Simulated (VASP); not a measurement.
# Gap, carriers and strain in CdCl2 (P-1), part 4 of 11

Wanted: where the band edges of CdCl2 lie, how heavy the carriers are and how strain moves the gap. The start is a computed cell from the Materials Project.

VASP 6.6.1, plane waves and PAW; the level of theory is named at each step.

So far, least gap on mesh and path (eV): step 3 (bands on a dense mesh, LDA) 3.40; step 5 (bands with spin-orbit coupling, LDA, spin-orbit coupling) 3.40.

## Step 7: Dielectric tensor, Born charges and zone-centre modes

This step: LDA; plane waves and PAW (Cd, Cl) (VASP 6.6.1).

Perturbation theory gives the screening, the Born charges and the zone-centre modes; it wants a tight threshold.

INCAR

```
SYSTEM = CdCl2
PREC = Accurate
ENCUT = 400
EDIFF = 1E-08
NELM = 100
ISMEAR = 0
SIGMA = 0.02
LREAL = .FALSE.
ALGO = Normal
GGA = CA
NBANDS = 19
LORBIT = 11
LWAVE = .FALSE.
LCHARG = .FALSE.
KPAR = 4
IBRION = 8
LEPSILON = .TRUE.
```

POSCAR

```
CdCl2
1.0
    3.8576180000      0.0000000000      0.0000000000
    1.9161800000      3.3483750000      0.0000000000
    0.6446740000      0.4710960000      6.1654530000
Cd Cl
1 2
Direct
    0.5000000000      0.5000000000      0.0000000000
    0.8119801272      0.8019492621      0.2241240807
    0.1880198728      0.1980507379      0.7758759193
```

KPOINTS

```
Automatic mesh
0
Gamma
12 12 6
0 0 0
```

PAW data sets: Cd and Cl (LDA family, release 64).

Run with:

```sh
> mpirun -np 4 vasp_std
```

The program printed:

```text
[... set-up lines as in an earlier step ...]
 entering main loop
       N       E                     dE             d eps       ncg     rms          rms(c)
DAV:   1     0.157063071850E+03    0.15706E+03   -0.10980E+04 16640   0.996E+02
DAV:   2    -0.196725090671E+00   -0.15726E+03   -0.15271E+03 20112   0.267E+02
DAV:   3    -0.968888144289E+01   -0.94922E+01   -0.94612E+01 19350   0.674E+01
DAV:   4    -0.978967403889E+01   -0.10079E+00   -0.10076E+00 21513   0.726E+00
DAV:   5    -0.979108801715E+01   -0.14140E-02   -0.14139E-02 20731   0.815E-01    0.862E+00
DAV:   6    -0.925090583901E+01    0.54018E+00   -0.89727E-01 20803   0.135E+01    0.698E+00
DAV:   7    -0.920108585114E+01    0.49820E-01   -0.29959E-01 19828   0.427E+00    0.306E+00
DAV:   8    -0.919482280448E+01    0.62630E-02   -0.67650E-02 19190   0.303E+00    0.552E-01
DAV:   9    -0.919376644213E+01    0.10564E-02   -0.71891E-03 20009   0.123E+00    0.208E-01
DAV:  10    -0.919374520196E+01    0.21240E-04   -0.60817E-04 21397   0.170E-01    0.357E-02
DAV:  11    -0.919372989478E+01    0.15307E-04   -0.11383E-04 18506   0.135E-01    0.238E-02
DAV:  12    -0.919373446899E+01   -0.45742E-05   -0.16513E-05 18044   0.313E-02    0.530E-03
DAV:  13    -0.919373446785E+01    0.11482E-08   -0.14623E-06 21102   0.158E-02    0.217E-03
DAV:  14    -0.919373461665E+01   -0.14881E-06   -0.18787E-07 17801   0.294E-03    0.125E-03
DAV:  15    -0.919373460815E+01    0.85047E-08   -0.13196E-08 16615   0.137E-03
   1 F= -.91937346E+01 E0= -.91937346E+01  d E =-.110898E-28
 Linear response reoptimize wavefunctions to high precision
DAV:   1    -0.919373460726E+01    0.89085E-09   -0.18370E-08 18701   0.122E-03
DAV:   2    -0.919373460735E+01   -0.98680E-10   -0.98596E-10 10135   0.275E-04
 Linear response G [H, r] |phi>, progress :
  Direction:   1
       N       E                     dE             d eps       ncg     rms
RMM:   1    -0.111017550245E+03   -0.11102E+03    0.23849E+01 33537   0.824E+01
RMM:   2    -0.105314692515E+03    0.57029E+01   -0.83947E+00 28065   0.195E+01
RMM:   3    -0.105392213586E+03   -0.77521E-01   -0.19291E-01 28159   0.287E+00
RMM:   4    -0.105394929745E+03   -0.27162E-02   -0.38637E-03 29819   0.388E-01
RMM:   5    -0.105394987001E+03   -0.57256E-04   -0.17902E-04 30444   0.664E-02
RMM:   6    -0.105394989000E+03   -0.19993E-05   -0.62005E-05 30639   0.122E-02
RMM:   7    -0.105394989128E+03   -0.12794E-06   -0.58615E-05 30849   0.287E-03
RMM:   8    -0.105394989116E+03    0.11650E-07   -0.58165E-05 29594   0.115E-03
RMM:   9    -0.105394989127E+03   -0.10940E-07   -0.56405E-05 22702   0.848E-04
RMM:  10    -0.105394988343E+03    0.78428E-06   -0.43463E-05 18525   0.805E-04
RMM:  11    -0.105394987202E+03    0.11410E-05   -0.37040E-05 17855   0.802E-04
RMM:  12    -0.105394987132E+03    0.70151E-07   -0.79439E-05 17337   0.801E-04
 Linear response G [H, r] |phi>, progress :
  Direction:   2
       N       E                     dE             d eps       ncg     rms
RMM:   1    -0.110573080780E+03   -0.11057E+03    0.27700E+01 33670   0.824E+01
RMM:   2    -0.105313957563E+03    0.52591E+01   -0.83913E+00 28117   0.194E+01
RMM:   3    -0.105392890441E+03   -0.78933E-01   -0.19030E-01 28196   0.287E+00
RMM:   4    -0.105395590695E+03   -0.27003E-02   -0.37343E-03 29882   0.388E-01
RMM:   5    -0.105395644963E+03   -0.54267E-04   -0.13398E-04 30494   0.659E-02
RMM:   6    -0.105395646710E+03   -0.17472E-05   -0.19505E-05 30691   0.121E-02
RMM:   7    -0.105395646738E+03   -0.28338E-07   -0.15134E-05 30902   0.293E-03
RMM:   8    -0.105395646739E+03   -0.11392E-08   -0.14079E-05 29550   0.123E-03
RMM:   9    -0.105395646732E+03    0.73374E-08    0.42997E-06 22951   0.927E-04
RMM:  10    -0.105395646673E+03    0.59451E-07    0.12461E-05 18438   0.884E-04
RMM:  11    -0.105395646358E+03    0.31414E-06    0.51390E-06 17833   0.881E-04
RMM:  12    -0.105395646416E+03   -0.57120E-07   -0.27153E-05 17450   0.880E-04
 Linear response G [H, r] |phi>, progress :
  Direction:   3
       N       E                     dE             d eps       ncg     rms
RMM:   1    -0.113783246573E+03   -0.11378E+03   -0.12934E+00 32496   0.820E+01
RMM:   2    -0.105581393834E+03    0.82019E+01   -0.77512E+00 28396   0.192E+01
RMM:   3    -0.105665290602E+03   -0.83897E-01   -0.16072E-01 28394   0.264E+00
RMM:   4    -0.105667979769E+03   -0.26892E-02   -0.29908E-03 30068   0.352E-01
RMM:   5    -0.105668022419E+03   -0.42650E-04   -0.11939E-04 30542   0.603E-02
RMM:   6    -0.105668024356E+03   -0.19368E-05   -0.99261E-06 30792   0.115E-02
RMM:   7    -0.105668024397E+03   -0.41261E-07   -0.60476E-06 31070   0.286E-03
RMM:   8    -0.105668024388E+03    0.95440E-08   -0.56735E-06 29908   0.126E-03
RMM:   9    -0.105668024399E+03   -0.11622E-07   -0.73165E-06 22644   0.976E-04
RMM:  10    -0.105668024307E+03    0.92356E-07   -0.99345E-06 18918   0.935E-04
RMM:  11    -0.105668024096E+03    0.21066E-06   -0.62899E-07 18160   0.930E-04
RMM:  12    -0.105668024197E+03   -0.10089E-06    0.18394E-05 17752   0.929E-04
 Linear response to external field (no local field effect), progress :
  Direction:   1
       N       E                     dE             d eps       ncg     rms          rms(c)
RMM:   1    -0.621750777623E+00   -0.62175E+00   -0.22772E+00 31974   0.354E+00
RMM:   2    -0.643756478952E+00   -0.22006E-01   -0.12806E-02 28622   0.607E-01
RMM:   3    -0.644032014763E+00   -0.27554E-03   -0.25712E-04 28706   0.758E-02
RMM:   4    -0.644038180859E+00   -0.61661E-05   -0.71587E-06 29505   0.127E-02
RMM:   5    -0.644038327920E+00   -0.14706E-06   -0.30208E-07 29844   0.214E-03
RMM:   6    -0.644038332869E+00   -0.49486E-08   -0.43824E-08 25907   0.419E-04
 change of polarisation eV/A/(eV/A) component  1 :     1.288    -0.003     0.000
 dielectric tensor                  component  1 :     3.927    -0.008     0.000
 Linear response to external field (no local field effect), progress :
  Direction:   2
       N       E                     dE             d eps       ncg     rms          rms(c)
RMM:   1    -0.623554784451E+00   -0.62355E+00   -0.22924E+00 31974   0.353E+00
RMM:   2    -0.645716877357E+00   -0.22162E-01   -0.12633E-02 28773   0.607E-01
RMM:   3    -0.645972918683E+00   -0.25604E-03   -0.24765E-04 28839   0.750E-02
RMM:   4    -0.645978701099E+00   -0.57824E-05   -0.67500E-06 29534   0.125E-02
RMM:   5    -0.645978833356E+00   -0.13226E-06   -0.26080E-07 29941   0.211E-03
RMM:   6    -0.645978838286E+00   -0.49304E-08   -0.19097E-08 26085   0.418E-04
 change of polarisation eV/A/(eV/A) component  2 :    -0.003     1.292    -0.001
 dielectric tensor                  component  2 :    -0.008     3.936    -0.002
[...]
RMM:   5    -0.430973923439E+00    0.60825E-04   -0.12815E-06 27946   0.759E-03    0.320E-03
RMM:   6    -0.430994960759E+00   -0.21037E-04   -0.17642E-07 29898   0.263E-03    0.491E-04
RMM:   7    -0.430999110144E+00   -0.41494E-05   -0.15059E-08 30449   0.630E-04    0.116E-04
RMM:   8    -0.430998819608E+00    0.29054E-06   -0.49598E-09 30902   0.172E-04    0.379E-05
RMM:   9    -0.430999021643E+00   -0.20204E-06   -0.46178E-09 30710   0.679E-05    0.109E-05
RMM:  10    -0.430998966663E+00    0.54980E-07   -0.46220E-09 31060   0.374E-05    0.482E-06
RMM:  11    -0.430998985703E+00   -0.19040E-07   -0.46741E-09 30675   0.306E-05    0.173E-06
RMM:  12    -0.430998976838E+00    0.88654E-08   -0.44584E-09 27008   0.255E-05    0.175E-07
 first order change of Fermi-energy   0.84119E-02
 force on displaced ion       1 direction 1 :  -3.840  -0.028  -0.060
 Born effective charge ion    1 direction 1 :   2.660  -0.004  -0.004
 Linear response progress:
  Degree of freedom:   2/  6
       N       E                     dE             d eps       ncg     rms          rms(c)
RMM:   1    -0.432234089923E+00   -0.43223E+00   -0.20592E-01 28356   0.294E+00
RMM:   2    -0.432170583598E+00    0.63506E-04   -0.22871E-03 25690   0.328E-01    0.109E-01
RMM:   3    -0.431610602505E+00    0.55998E-03   -0.10005E-04 28893   0.651E-02    0.582E-02
RMM:   4    -0.431066977374E+00    0.54363E-03   -0.60061E-05 29732   0.492E-02    0.116E-02
RMM:   5    -0.431006608924E+00    0.60368E-04   -0.12782E-06 27929   0.758E-03    0.321E-03
RMM:   6    -0.431027523131E+00   -0.20914E-04   -0.17734E-07 29767   0.263E-03    0.492E-04
RMM:   7    -0.431031673878E+00   -0.41507E-05   -0.16379E-08 30256   0.639E-04    0.115E-04
RMM:   8    -0.431031379584E+00    0.29429E-06   -0.59471E-09 30683   0.173E-04    0.393E-05
RMM:   9    -0.431031579246E+00   -0.19966E-06   -0.56402E-09 30503   0.719E-05    0.112E-05
RMM:  10    -0.431031511001E+00    0.68244E-07   -0.56286E-09 30796   0.409E-05    0.450E-06
RMM:  11    -0.431031536193E+00   -0.25192E-07   -0.57208E-09 30688   0.316E-05    0.172E-06
RMM:  12    -0.431031525705E+00    0.10488E-07   -0.53882E-09 28238   0.272E-05    0.219E-07
RMM:  13    -0.431031524569E+00    0.11363E-08   -0.55099E-09 18042   0.255E-05    0.153E-07
 first order change of Fermi-energy  -0.20179E-01
 force on displaced ion       1 direction 2 :  -0.028  -3.801  -0.046
 Born effective charge ion    1 direction 2 :  -0.004   2.664  -0.003
 Linear response progress:
  Degree of freedom:   3/  6
       N       E                     dE             d eps       ncg     rms          rms(c)
RMM:   1    -0.444619377063E+00   -0.44462E+00   -0.20569E-01 29263   0.293E+00
RMM:   2    -0.444481475822E+00    0.13790E-03   -0.22820E-03 26178   0.332E-01    0.134E-01
RMM:   3    -0.443497877932E+00    0.98360E-03   -0.27982E-04 30609   0.877E-02    0.816E-02
RMM:   4    -0.442756517986E+00    0.74136E-03   -0.11109E-04 31059   0.548E-02    0.338E-02
RMM:   5    -0.442433201731E+00    0.32332E-03   -0.51789E-05 30717   0.378E-02    0.104E-02
RMM:   6    -0.442503935828E+00   -0.70734E-04   -0.30688E-06 30151   0.887E-03    0.126E-03
RMM:   7    -0.442505032186E+00   -0.10964E-05   -0.24744E-08 30922   0.131E-03    0.720E-04
RMM:   8    -0.442504470869E+00    0.56132E-06   -0.65199E-08 30179   0.651E-04    0.131E-04
RMM:   9    -0.442504913551E+00   -0.44268E-06    0.16697E-08 31078   0.160E-04    0.541E-05
RMM:  10    -0.442504978410E+00   -0.64859E-07   -0.56063E-09 30578   0.735E-05    0.734E-06
RMM:  11    -0.442504981244E+00   -0.28342E-08   -0.44193E-09 31192   0.323E-05    0.429E-06
 first order change of Fermi-energy  -0.12812E-02
 force on displaced ion       1 direction 3 :  -0.060  -0.046  -6.633
 Born effective charge ion    1 direction 3 :  -0.001  -0.000   1.336
 Linear response progress:
  Degree of freedom:   4/  6
       N       E                     dE             d eps       ncg     rms          rms(c)
RMM:   1    -0.186268560550E+00   -0.18627E+00    0.23538E-02 39618   0.241E+00
RMM:   2    -0.186371548474E+00   -0.10299E-03   -0.19640E-03 25950   0.317E-01    0.117E-01
RMM:   3    -0.186716129789E+00   -0.34458E-03   -0.78837E-05 27225   0.549E-02    0.647E-02
RMM:   4    -0.187091818038E+00   -0.37569E-03   -0.53544E-05 26950   0.368E-02    0.978E-03
RMM:   5    -0.187025540217E+00    0.66278E-04   -0.31171E-06 29469   0.972E-03    0.262E-03
RMM:   6    -0.187025556846E+00   -0.16629E-07   -0.67798E-08 30053   0.134E-03    0.135E-03
RMM:   7    -0.187036814673E+00   -0.11258E-04   -0.87173E-08 27521   0.989E-04    0.383E-04
RMM:   8    -0.187035433858E+00    0.13808E-05   -0.29518E-08 30330   0.253E-04    0.736E-05
RMM:   9    -0.187034618212E+00    0.81565E-06   -0.25364E-08 30258   0.124E-04    0.302E-05
RMM:  10    -0.187034753118E+00   -0.13491E-06   -0.55302E-08 30322   0.433E-05    0.105E-05
RMM:  11    -0.187034827217E+00   -0.74099E-07   -0.50693E-08 30585   0.324E-05    0.144E-06
RMM:  12    -0.187034823758E+00    0.34589E-08   -0.34042E-08 25053   0.254E-05    0.949E-07
 first order change of Fermi-energy   0.36006E+00
 force on displaced ion       2 direction 1 :  -2.067  -0.002  -0.009
 Born effective charge ion    2 direction 1 :  -1.330   0.002   0.002
 Linear response progress:
  Degree of freedom:   5/  6
       N       E                     dE             d eps       ncg     rms          rms(c)
RMM:   1    -0.186452884686E+00   -0.18645E+00    0.22210E-02 39614   0.241E+00
RMM:   2    -0.186412330411E+00    0.40554E-04   -0.21147E-03 26013   0.322E-01    0.117E-01
RMM:   3    -0.186756308640E+00   -0.34398E-03   -0.79239E-05 27396   0.555E-02    0.646E-02
RMM:   4    -0.187131391480E+00   -0.37508E-03   -0.53417E-05 26993   0.367E-02    0.976E-03
RMM:   5    -0.187065023530E+00    0.66368E-04   -0.31317E-06 29460   0.971E-03    0.267E-03
RMM:   6    -0.187065123561E+00   -0.10003E-06   -0.28951E-08 30035   0.136E-03    0.139E-03
RMM:   7    -0.187076531383E+00   -0.11408E-04   -0.54944E-08 27632   0.101E-03    0.398E-04
RMM:   8    -0.187075241709E+00    0.12897E-05    0.32839E-09 30366   0.258E-04    0.803E-05
RMM:   9    -0.187074384407E+00    0.85730E-06    0.32841E-09 30285   0.129E-04    0.326E-05
RMM:  10    -0.187074517733E+00   -0.13333E-06    0.28664E-09 30279   0.463E-05    0.875E-06
RMM:  11    -0.187074575532E+00   -0.57799E-07   -0.14255E-08 30718   0.345E-05    0.182E-06
RMM:  12    -0.187074574983E+00    0.54901E-09   -0.14077E-08 24440   0.281E-05    0.110E-06
 first order change of Fermi-energy   0.39489E+00
 force on displaced ion       2 direction 2 :  -0.001  -2.089   0.003
 Born effective charge ion    2 direction 2 :   0.002  -1.332   0.001
 Linear response progress:
  Degree of freedom:   6/  6
       N       E                     dE             d eps       ncg     rms          rms(c)
RMM:   1    -0.210549452959E+00   -0.21055E+00    0.10187E-02 38829   0.239E+00
RMM:   2    -0.209581475147E+00    0.96798E-03   -0.21516E-03 25829   0.327E-01    0.171E-01
RMM:   3    -0.209669724208E+00   -0.88249E-04   -0.13796E-04 28609   0.635E-02    0.914E-02
RMM:   4    -0.209809231605E+00   -0.13951E-03   -0.47215E-05 29704   0.304E-02    0.239E-02
RMM:   5    -0.209814275928E+00   -0.50443E-05   -0.44455E-06 29736   0.121E-02    0.603E-03
RMM:   6    -0.209791477580E+00    0.22798E-04   -0.33990E-07 29971   0.311E-03    0.203E-03
RMM:   7    -0.209791422475E+00    0.55104E-07   -0.92032E-08 30153   0.105E-03    0.452E-04
RMM:   8    -0.209792897088E+00   -0.14746E-05    0.82222E-09 30137   0.502E-04    0.193E-04
RMM:   9    -0.209792301250E+00    0.59584E-06    0.21657E-08 30528   0.173E-04    0.463E-05
RMM:  10    -0.209792257907E+00    0.43342E-07    0.18393E-08 31076   0.669E-05    0.110E-05
RMM:  11    -0.209792299926E+00   -0.42019E-07   -0.13614E-08 30994   0.417E-05    0.364E-06
RMM:  12    -0.209792305680E+00   -0.57543E-08   -0.77344E-11 29164   0.362E-05    0.936E-07
 first order change of Fermi-energy   0.38340E+00
 force on displaced ion       2 direction 3 :  -0.011   0.001  -4.685
 Born effective charge ion    2 direction 3 :   0.001   0.000  -0.668
 Born effective charges drift removed
 Linear response finished
```

Run time: 13 min. Hardware: 4 MPI ranks of Intel Xeon 6975P-C (Granite Rapids), shared host; peak memory 5.2 GiB; 53 min of CPU time.

(Part 4 of 11 ends here.)

[Lines on the potential files, build, host, timing and source positions are cut from VASP's logs without a mark.]

[Logs are printed without paths, hosts, clocks, repeated set-up lines and the standing remarks that a program may print on its own settings, such as how far it seeks lower states.]

[Hosts, paths, dates, database ids (printed as entryN), source tags and the programs' standing remarks are cut or masked in the printed files.]

[In band tables of VASP the shares of atoms and orbitals are scaled to a sum of 1 inside the atoms' spheres.]

[Gaps and slopes under strain along one axis are those of the sampled path and mesh points; where strain splits equal valleys, another of them can be the edge.]
